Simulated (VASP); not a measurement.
# CrO2: structure and properties in VASP

What structure and properties does optB86b-vdW + U give CrO2, and how near are they to the measured ones? The steps: magnetic order: ferromagnetic, magnetic order: antiferromagnetic within the cell, magnetic order: antiferromagnetic, q = (0, 0, 1/2), magnetic order: antiferromagnetic, q = (1/2, 1/2, 1/2), magnetic order: antiferromagnetic, q = (1/2, 1/2, 0), the orders side by side, full relaxation (optB86b-vdW + U), second relaxation, density, ELF and potential (optB86b-vdW + U), bands along the symmetry lines (optB86b-vdW + U), total and projected DOS (optB86b-vdW + U), core levels (optB86b-vdW + U) and field gradients at the nuclei (optB86b-vdW + U). The start is a cell from a database of measured crystal structures.

Method: optB86b-vdW, DFT+U (Cr d 4 eV), spin-polarised from a ferromagnetic start; plane waves and PAW (Cr_pv, O), in the first sound run; inputs show where later runs differ, in VASP 6.6.1.

**What experiment says.**

For CrO2, rutile (micro rod powder annealed at 395 C in sealed tube), “Spin-dependent Transport Properties of CrO2 Micro Rod” (2014, pmc:6223964) gives, by powder XRD, Rietveld refinement: lattice constant a (a = b, tetragonal cell) 4.423 Å; lattice constant c (c, tetragonal cell) 2.918 Å.

### Step 1. Set-up

It takes space group P4_2/mnm (No. 136, tetragonal). The conventional cell has a = 4.421 Å, b = 4.421 Å, c = 2.917 Å, α = 90.00°, β = 90.00°, γ = 90.00°. Nearest to Cr lie 6 O at 1.88 to 1.92 Å. O has 3 Cr at 1.88 to 1.92 Å nearest. Farther neighbours and most contacts between anions are not listed.

Coordinates:

```xyz
6
Lattice="4.4210 0.0000 0.0000 0.0000 4.4210 0.0000 0.0000 0.0000 2.9170" Properties=species:S:1:pos:R:3 pbc="T T T"
Cr    0.0000    0.0000    0.0000
Cr    2.2105    2.2105    1.4585
O     1.3307    1.3307    0.0000
O     0.8798    3.5412    1.4585
O     3.0903    3.0903    0.0000
O     3.5412    0.8798    1.4585
```

### Step 2. Magnetic order: ferromagnetic

The properties of a magnet depend on its order, so a few collinear patterns are compared first on the cell as listed, beginning with all moments parallel. optB86b-vdW pairs nonlocal correlation with a less repulsive exchange of B86b form. LUSE_VDW switches on a nonlocal correlation term for dispersion. A Hubbard U penalises fractional filling of the localised shell, which semilocal functionals favour.

INCAR

```
SYSTEM = CrO2
PREC = Accurate
ENCUT = 520
EDIFF = 1E-06
NELM = 100
ISMEAR = 0
SIGMA = 0.05
LREAL = .FALSE.
ALGO = Normal
GGA = MK
AGGAC = 0
LUSE_VDW = .TRUE.
PARAM1 = 0.1234
PARAM2 = 1
LASPH = .TRUE.
NBANDS = 37
ISPIN = 2
MAGMOM = 3 3 0 0 0 0
LDAU = .TRUE.
LDAUTYPE = 2
LDAUL = 2 -1
LDAUU = 4 0
LDAUJ = 0 0
LDAUPRINT = 1
LMAXMIX = 4
LORBIT = 11
LWAVE = .FALSE.
LCHARG = .FALSE.
KPAR = 8
ISIF = 2
```

POSCAR

```
CrO2
1.0
    4.4210000000      0.0000000000      0.0000000000
    0.0000000000      4.4210000000      0.0000000000
    0.0000000000      0.0000000000      2.9170000000
Cr O
2 4
Direct
    0.0000000000      0.0000000000      0.0000000000
    0.5000000000      0.5000000000      0.5000000000
    0.3010000000      0.3010000000      0.0000000000
    0.1990000000      0.8010000000      0.5000000000
    0.6990000000      0.6990000000      0.0000000000
    0.8010000000      0.1990000000      0.5000000000
```

KPOINTS

```
Automatic mesh
0
Gamma
5 5 8
0 0 0
```

Potentials, in the order of the species: Cr_pv and O (PBE family, release 64).

Command:

```sh
$ mpirun -np 8 vasp_std
```

Output:

```text
[banner, memory and clock lines left out]
running    8 mpi-ranks, on    1 nodes
 distrk:  each k-point on    1 cores,    8 groups
 distr:  one band on    1 cores,    1 groups

 POSCAR found type information on POSCAR CrO
 POSCAR found :  2 types and       6 ions
|                                                                             |
|           W    W    AA    RRRRR   N    N  II  N    N   GGGG   !!!           |
|           W    W   A  A   R    R  NN   N  II  NN   N  G    G  !!!           |
|           W    W  A    A  R    R  N N  N  II  N N  N  G       !!!           |
|           W WW W  AAAAAA  RRRRR   N  N N  II  N  N N  G  GGG   !            |
|           WW  WW  A    A  R   R   N   NN  II  N   NN  G    G                |
|           W    W  A    A  R    R  N    N  II  N    N   GGGG   !!!           |
|                                                                             |
|     For optimal performance we recommend to set                             |
|       NCORE = 2 up to number-of-cores-per-socket                            |
|     NCORE specifies how many cores store one orbital (NPAR=cpu/NCORE).      |
|     This setting can greatly improve the performance of VASP for DFT.       |
|     The default, NCORE=1 might be grossly inefficient on modern             |
|     multi-core architectures or massively parallel machines. Do your        |
|     Unfortunately you need to use the default for GW and RPA                |
|     calculations (for HF NCORE is supported but not extensively tested      |
|     yet).                                                                   |
|                                                                             |

|                                                                             |
|               ----> ADVICE to this user running VASP <----                  |
|                                                                             |
|     You have switched on vdW-DFT.                                           |
|     This routine was written and supplied by Jiri Klimes. We recommend      |
|     that you carefully read and cite the following publications:            |
|       J. Klimes, D.R. Bowler, A. Michelides                                 |
|          J. Phys.: Cond Matt. 22 022201 (2010)                              |
|       J. Klimes, D.R. Bowler, A. Michelides                                 |
|          Phys. Rev. B. 83, 195131 (2011)                                    |
|     and references therein.                                                 |
|                                                                             |

|                                                                             |
|               ----> ADVICE to this user running VASP <----                  |
|                                                                             |
|     You enforced a specific xc type in the INCAR file but a different       |
|     [... a line on the potential file left out ...]
|     I HOPE YOU KNOW WHAT YOU ARE DOING!                                     |
|                                                                             |

 LDA part: xc-table for (Slater+PW92), standard interpolation
 POSCAR, INCAR and KPOINTS ok, starting setup
 FFT: planning ... GRIDC
 FFT: planning ... GRID_SOFT
 FFT: planning ... GRID
 WAVECAR not read
 entering main loop
       N       E                     dE             d eps       ncg     rms          rms(c)
DAV:   1     0.606605329118E+03    0.60661E+03   -0.26113E+04  4440   0.147E+03
DAV:   2     0.325908794549E+01   -0.60335E+03   -0.55764E+03  4641   0.450E+02
DAV:   3    -0.456916858669E+02   -0.48951E+02   -0.48116E+02  4915   0.140E+02
DAV:   4    -0.465126123066E+02   -0.82093E+00   -0.81688E+00  5070   0.188E+01
DAV:   5    -0.465284722023E+02   -0.15860E-01   -0.15772E-01  5484   0.251E+00    0.418E+01
DAV:   6    -0.369025695449E+02    0.96259E+01   -0.71957E+01  5340   0.822E+01    0.328E+01
DAV:   7    -0.329322824460E+02    0.39703E+01   -0.38661E+01  4974   0.666E+01    0.177E+01
DAV:   8    -0.322870496486E+02    0.64523E+00   -0.29287E+00  4844   0.138E+01    0.734E+00
DAV:   9    -0.321607153531E+02    0.12633E+00   -0.92506E-01  5458   0.117E+01    0.349E+00
DAV:  10    -0.321450228242E+02    0.15693E-01   -0.33236E-01  4884   0.515E+00    0.152E+00
DAV:  11    -0.321497524406E+02   -0.47296E-02   -0.20816E-02  4817   0.944E-01    0.796E-01
DAV:  12    -0.321502527964E+02   -0.50036E-03   -0.24992E-03  5125   0.408E-01    0.320E-01
DAV:  13    -0.321508183136E+02   -0.56552E-03   -0.12379E-03  5063   0.229E-01    0.172E-01
DAV:  14    -0.321509211671E+02   -0.10285E-03   -0.18107E-04  4957   0.983E-02    0.112E-01
DAV:  15    -0.321510640254E+02   -0.14286E-03   -0.39877E-04  5385   0.150E-01    0.417E-02
DAV:  16    -0.321510800956E+02   -0.16070E-04   -0.70232E-05  4855   0.517E-02    0.307E-02
DAV:  17    -0.321510826346E+02   -0.25390E-05   -0.24371E-05  4825   0.504E-02    0.136E-02
DAV:  18    -0.321510846256E+02   -0.19910E-05   -0.72414E-06  4576   0.197E-02    0.947E-03
DAV:  19    -0.321510843223E+02    0.30328E-06   -0.16572E-06  3342   0.148E-02
   1 F= -.32151084E+02 E0= -.32150475E+02  d E =-.121871E-02  mag=     4.0000
```

It took 55 s on 8 MPI ranks of Intel Xeon 6975P-C (Granite Rapids), shared host; peak memory 3.7 GiB.

The logs omit lines about the potential files and the build; timing stands in the text.

OUTCAR, selected parts (step 2):

```text
ion  position               nearest neighbor table
   1  0.000  0.000  0.000-   3 1.88   5 1.88   4 1.92   6 1.92   4 1.92   6 1.92
   2  0.500  0.500  0.500-   4 1.88   6 1.88   5 1.92   3 1.92   3 1.92   5 1.92
   3  0.301  0.301  0.000-   1 1.88   2 1.92   2 1.92
   4  0.199  0.801  0.500-   2 1.88   1 1.92   1 1.92
   5  0.699  0.699  0.000-   1 1.88   2 1.92   2 1.92
   6  0.801  0.199  0.500-   2 1.88   1 1.92   1 1.92

  LATTYP: Found a simple tetragonal cell.
 ALAT       =     4.4210000000
 C/A-ratio  =     0.6598054739

 Subroutine GETGRP returns: Found 16 space group operations
 (whereof  8 operations were pure point group operations)

The static configuration has the point symmetry D_2h.
 The point group associated with its full space group is D_4h.

 Found     30 irreducible k-points:

   k-points           NKPTS =     30   k-points in BZ     NKDIM =     30   number of bands    NBANDS=     37

   dimension x,y,z NGX =    36 NGY =   36 NGZ =   24
   dimension x,y,z NGXF=    72 NGYF=   72 NGZF=   48

   ENCUT  =  520.0 eV  38.22 Ry    6.18 a.u.   8.22  8.22  5.42*2*pi/ulx,y,z

   NELECT =      48.0000    total number of electrons

 k-points in reciprocal lattice and weights: Automatic mesh
   0.00000000  0.00000000  0.00000000       0.005
   0.20000000  0.00000000  0.00000000       0.020
   0.40000000  0.00000000  0.00000000       0.020
   0.20000000  0.20000000  0.00000000       0.020
   0.40000000  0.20000000  0.00000000       0.040
   0.40000000  0.40000000  0.00000000       0.020
   0.00000000  0.00000000  0.12500000       0.010
   0.20000000  0.00000000  0.12500000       0.040
   0.40000000  0.00000000  0.12500000       0.040
[...]
0.40000000  0.20000000  0.50000000       0.040
   0.40000000  0.40000000  0.50000000       0.020

atom =   1  type =  1  l = 2

 onsite density matrix

spin component  1

  0.6006  0.0000  0.2413  0.0000  0.0000
  0.0000  0.6375  0.0000  0.2432  0.0000
  0.2413  0.0000  0.7892  0.0000  0.0000
  0.0000  0.2432  0.0000  0.6375  0.0000
  0.0000  0.0000  0.0000  0.0000  0.5015

spin component  2

  0.2347  0.0000 -0.1113  0.0000  0.0000
  0.0000  0.1883  0.0000 -0.1050  0.0000
 -0.1113  0.0000  0.1330  0.0000  0.0000
  0.0000 -0.1050  0.0000  0.1883  0.0000
  0.0000  0.0000  0.0000  0.0000  0.0996

 occupancies and eigenvectors

  o =  0.0615  v =  0.0000  0.0000  0.0000  0.0000  0.0000 -0.5406 -0.0000 -0.8413  0.0000  0.0000      0.0000  0.0000  0.0000  0.0000  0.0000  0.0000  0.0000  0.0000  0.0000  0.0000
  o =  0.0833  v =  0.0000  0.0000  0.0000  0.0000  0.0000  0.0000 -0.7071  0.0000 -0.7071 -0.0000      0.0000  0.0000  0.0000  0.0000  0.0000  0.0000  0.0000  0.0000  0.0000  0.0000
  o =  0.0996  v =  0.0000  0.0000  0.0000  0.0000  0.0000 -0.0000  0.0000 -0.0000  0.0000 -1.0000      0.0000  0.0000  0.0000  0.0000  0.0000  0.0000  0.0000  0.0000  0.0000  0.0000
  o =  0.2933  v =  0.0000  0.0000  0.0000  0.0000  0.0000  0.0000 -0.7071  0.0000  0.7071 -0.0000      0.0000  0.0000  0.0000  0.0000  0.0000  0.0000  0.0000  0.0000  0.0000  0.0000
  o =  0.3062  v =  0.0000  0.0000  0.0000  0.0000  0.0000 -0.8413 -0.0000  0.5406  0.0000  0.0000      0.0000  0.0000  0.0000  0.0000  0.0000  0.0000  0.0000  0.0000  0.0000  0.0000
  o =  0.3943  v =  0.0000 -0.7071 -0.0000  0.7071  0.0000  0.0000  0.0000  0.0000  0.0000  0.0000      0.0000  0.0000  0.0000  0.0000  0.0000  0.0000  0.0000  0.0000  0.0000  0.0000
  o =  0.4358  v = -0.8258 -0.0000  0.5640  0.0000 -0.0000  0.0000  0.0000  0.0000  0.0000  0.0000      0.0000  0.0000  0.0000  0.0000  0.0000  0.0000  0.0000  0.0000  0.0000  0.0000
  o =  0.5015  v = -0.0000  0.0000  0.0000 -0.0000  1.0000  0.0000  0.0000  0.0000  0.0000  0.0000      0.0000  0.0000  0.0000  0.0000  0.0000  0.0000  0.0000  0.0000  0.0000  0.0000
  o =  0.8807  v = -0.0000 -0.7071 -0.0000 -0.7071 -0.0000  0.0000  0.0000  0.0000  0.0000  0.0000      0.0000  0.0000  0.0000  0.0000  0.0000  0.0000  0.0000  0.0000  0.0000  0.0000
  o =  0.9540  v = -0.5640  0.0000 -0.8258  0.0000 -0.0000  0.0000  0.0000  0.0000  0.0000  0.0000      0.0000  0.0000  0.0000  0.0000  0.0000  0.0000  0.0000  0.0000  0.0000  0.0000

atom =   2  type =  1  l = 2

 onsite density matrix

spin component  1

  0.6006  0.0000 -0.2413  0.0000 -0.0000
  0.0000  0.6375  0.0000 -0.2432  0.0000
 -0.2413  0.0000  0.7892  0.0000 -0.0000
  0.0000 -0.2432  0.0000  0.6375  0.0000
 -0.0000  0.0000 -0.0000  0.0000  0.5015

spin component  2

  0.2347  0.0000  0.1113  0.0000  0.0000
  0.0000  0.1883  0.0000  0.1050  0.0000
  0.1113  0.0000  0.1330  0.0000 -0.0000
  0.0000  0.1050  0.0000  0.1883  0.0000
  0.0000  0.0000 -0.0000  0.0000  0.0996

 occupancies and eigenvectors

  o =  0.0615  v =  0.0000  0.0000  0.0000  0.0000  0.0000 -0.5406 -0.0000  0.8413  0.0000  0.0000      0.0000  0.0000  0.0000  0.0000  0.0000  0.0000  0.0000  0.0000  0.0000  0.0000
  o =  0.0833  v =  0.0000  0.0000  0.0000  0.0000  0.0000  0.0000  0.7071  0.0000 -0.7071  0.0000      0.0000  0.0000  0.0000  0.0000  0.0000  0.0000  0.0000  0.0000  0.0000  0.0000
  o =  0.0996  v =  0.0000  0.0000  0.0000  0.0000  0.0000 -0.0000  0.0000  0.0000  0.0000 -1.0000      0.0000  0.0000  0.0000  0.0000  0.0000  0.0000  0.0000  0.0000  0.0000  0.0000
  o =  0.2933  v =  0.0000  0.0000  0.0000  0.0000  0.0000  0.0000  0.7071  0.0000  0.7071  0.0000      0.0000  0.0000  0.0000  0.0000  0.0000  0.0000  0.0000  0.0000  0.0000  0.0000
  o =  0.3062  v =  0.0000  0.0000  0.0000  0.0000  0.0000 -0.8413 -0.0000 -0.5406  0.0000  0.0000      0.0000  0.0000  0.0000  0.0000  0.0000  0.0000  0.0000  0.0000  0.0000  0.0000
  o =  0.3943  v =  0.0000 -0.7071  0.0000 -0.7071  0.0000  0.0000  0.0000  0.0000  0.0000  0.0000      0.0000  0.0000  0.0000  0.0000  0.0000  0.0000  0.0000  0.0000  0.0000  0.0000
  o =  0.4358  v = -0.8258 -0.0000 -0.5640 -0.0000 -0.0000  0.0000  0.0000  0.0000  0.0000  0.0000      0.0000  0.0000  0.0000  0.0000  0.0000  0.0000  0.0000  0.0000  0.0000  0.0000
  o =  0.5015  v = -0.0000  0.0000 -0.0000 -0.0000  1.0000  0.0000  0.0000  0.0000  0.0000  0.0000      0.0000  0.0000  0.0000  0.0000  0.0000  0.0000  0.0000  0.0000  0.0000  0.0000
  o =  0.8807  v = -0.0000 -0.7071  0.0000  0.7071  0.0000  0.0000  0.0000  0.0000  0.0000  0.0000      0.0000  0.0000  0.0000  0.0000  0.0000  0.0000  0.0000  0.0000  0.0000  0.0000
  o =  0.9540  v = -0.5640  0.0000  0.8258 -0.0000 -0.0000  0.0000  0.0000  0.0000  0.0000  0.0000      0.0000  0.0000  0.0000  0.0000  0.0000  0.0000  0.0000  0.0000  0.0000  0.0000

 average (electrostatic) potential at core
       1 -71.9646       2 -71.9646       3 -69.7022       4 -69.7022       5 -69.7022
       6 -69.7022

 E-fermi :   5.1459

 spin component 1
 k-point     1 :       0.0000    0.0000    0.0000
  band No.  band energies     occupation
    ...
     22       3.0077      1.00000
     23       4.0456      1.00000
     24       4.0926      1.00000
     25       4.5619      1.00000
     26       4.5619      1.00000
     27       5.1797      0.16949
     28       6.6052      0.00000
     29       6.6728      0.00000
     30       9.3240      0.00000
     31       9.3240      0.00000
    ...

 k-point     2 :       0.2000    0.0000    0.0000
  band No.  band energies     occupation
    ...
     23       3.5193      1.00000
     24       4.2713      1.00000
     25       4.3484      1.00000
     26       4.7751      1.00000
     27       5.1082      0.85708
     28       6.4437      0.00000
     29       7.2999      0.00000
     30       9.2248      0.00000
     31       9.2565      0.00000
     32       9.7412      0.00000
    ...

 k-point     3 :       0.4000    0.0000    0.0000
  band No.  band energies     occupation
    ...
     22       3.3343      1.00000
     23       4.1187      1.00000
     24       4.1292      1.00000
     25       4.4493      1.00000
     26       4.4821      1.00000
     27       5.5041      0.00000
     28       6.0281      0.00000
     29       8.4294      0.00000
     30       9.0871      0.00000
     31       9.1207      0.00000
    ...

 k-point     4 :       0.2000    0.2000    0.0000
  band No.  band energies     occupation
    ...
     22       3.1135      1.00000
     23       3.3827      1.00000
     24       3.7094      1.00000
     25       4.4819      1.00000
     26       4.7104      1.00000
     27       5.4590      0.00000
     28       6.4260      0.00000
     29       7.5081      0.00000
     30       9.1028      0.00000
     31       9.3151      0.00000
    ...

 k-point     5 :       0.4000    0.2000    0.0000
  band No.  band energies     occupation
    ...
     22       3.2195      1.00000
     23       3.6990      1.00000
     24       3.7861      1.00000
     25       4.1471      1.00000
     26       4.3479      1.00000
     27       5.8918      0.00000
     28       6.2424      0.00000
     29       8.2647      0.00000
     30       9.0991      0.00000
     31       9.1765      0.00000
    ...

 k-point     6 :       0.4000    0.4000    0.0000
  band No.  band energies     occupation
    ...
     22       2.9575      1.00000
     23       3.1921      1.00000
     24       3.5559      1.00000
     25       3.7517      1.00000
     26       3.8358      1.00000
     27       6.2977      0.00000
     28       6.4129      0.00000
     29       8.1872      0.00000
     30       8.5984      0.00000
     31       9.2243      0.00000
    ...

Total vdW correction in eV:      8.5844736

  Total        2.0534227      2.0534227      3.5040103      0.0000000      0.0000000      0.0000000
  in kB       57.7047386     57.7047386     98.4687669      0.0000000      0.0000000      0.0000000
  external PRESSURE =      71.2927480 kB  Pullay stress =       0.0000000 kB

  energy-cutoff  :      520.00
  volume of cell :       57.01
      direct lattice vectors                 reciprocal lattice vectors
     4.421000000  0.000000000  0.000000000     0.226193169  0.000000000  0.000000000
     0.000000000  4.421000000  0.000000000     0.000000000  0.226193169  0.000000000
     0.000000000  0.000000000  2.917000000     0.000000000  0.000000000  0.342817964

 POSITION                                       TOTAL-FORCE (eV/Angst)
 -----------------------------------------------------------------------------------
      0.00000      0.00000      0.00000        -0.000000     -0.000000      0.000000
      2.21050      2.21050      1.45850        -0.000000     -0.000000      0.000000
      1.33072      1.33072      0.00000        -0.058066     -0.058066      0.000000
      0.87978      3.54122      1.45850         0.058066     -0.058066      0.000000
      3.09028      3.09028      0.00000         0.058066      0.058066      0.000000
      3.54122      0.87978      1.45850        -0.058066      0.058066      0.000000
 -----------------------------------------------------------------------------------
    total drift:                                0.000000      0.000000      0.000000

  FREE ENERGIE OF THE ION-ELECTRON SYSTEM (eV)
  ---------------------------------------------------
  free  energy   TOTEN  =       -32.1510843223 eV

  energy  without entropy=      -32.1498656114  energy(sigma->0) =      -32.15047497

Total vdW correction in eV:      8.5844602

 total charge
# of ion       s       p       d       tot
------------------------------------------
    1        0.362   6.476   3.973  10.811
    2        0.362   6.476   3.973  10.811
    3        1.566   3.477   0.000   5.044
    4        1.566   3.477   0.000   5.044
    5        1.566   3.477   0.000   5.044
    6        1.566   3.477   0.000   5.044
--------------------------------------------------
tot          6.988  26.862   7.947  41.797

 magnetization (x)
# of ion       s       p       d       tot
------------------------------------------
    1        0.019   0.034   2.319   2.371
    2        0.019   0.034   2.319   2.371
    3       -0.006  -0.182   0.000  -0.188
    4       -0.006  -0.182   0.000  -0.188
    5       -0.006  -0.182   0.000  -0.188
    6       -0.006  -0.182   0.000  -0.188
--------------------------------------------------
tot          0.013  -0.661   4.637   3.990

[... 6 further parts left out ...]
```

The k-mesh is coarse for a metal. The PAW data sets were made with PBE, which is usual practice but a small mismatch for other functionals. At this level the cell is under a pressure of 7.1 GPa, so at these settings it is away from equilibrium.

Numbers from this step:

```yaml
electronic_steps: 19
electrons: 48
bands: 37
irreducible_k_points: 30
symmetry_operations: 16
free_energy_toten: -32.15 eV
energy_at_zero_smearing: -32.15 eV
fermi_energy: 5.146 eV
pressure: 7.129 GPa
moment_of_the_cell_from_the_last_line_of_the_log: 4 μB
metallic: yes
```

Spin moment in the PAW sphere by atom:

```
atom  spin moment in the PAW sphere (μB)
 Cr1                                2.37
 Cr2                                2.37
  O3                               -0.19
  O4                               -0.19
  O5                               -0.19
  O6                               -0.19
```

(Part 1 of 12 ends here.)

[Lines on the potential files, build, host, timing and source positions are cut from VASP's logs without a mark.]

[Logs are printed without paths, hosts, clocks, repeated set-up lines and the standing remarks that a program may print on its own settings, such as how far it seeks lower states.]

[Hosts, paths, dates, database ids (printed as entryN), source tags and the programs' standing remarks are cut or masked in the printed files.]

[A measured line is paired with the nearest computed mode of its activity, which favours agreement.]

[In band tables of VASP the shares of atoms and orbitals are scaled to a sum of 1 inside the atoms' spheres.]
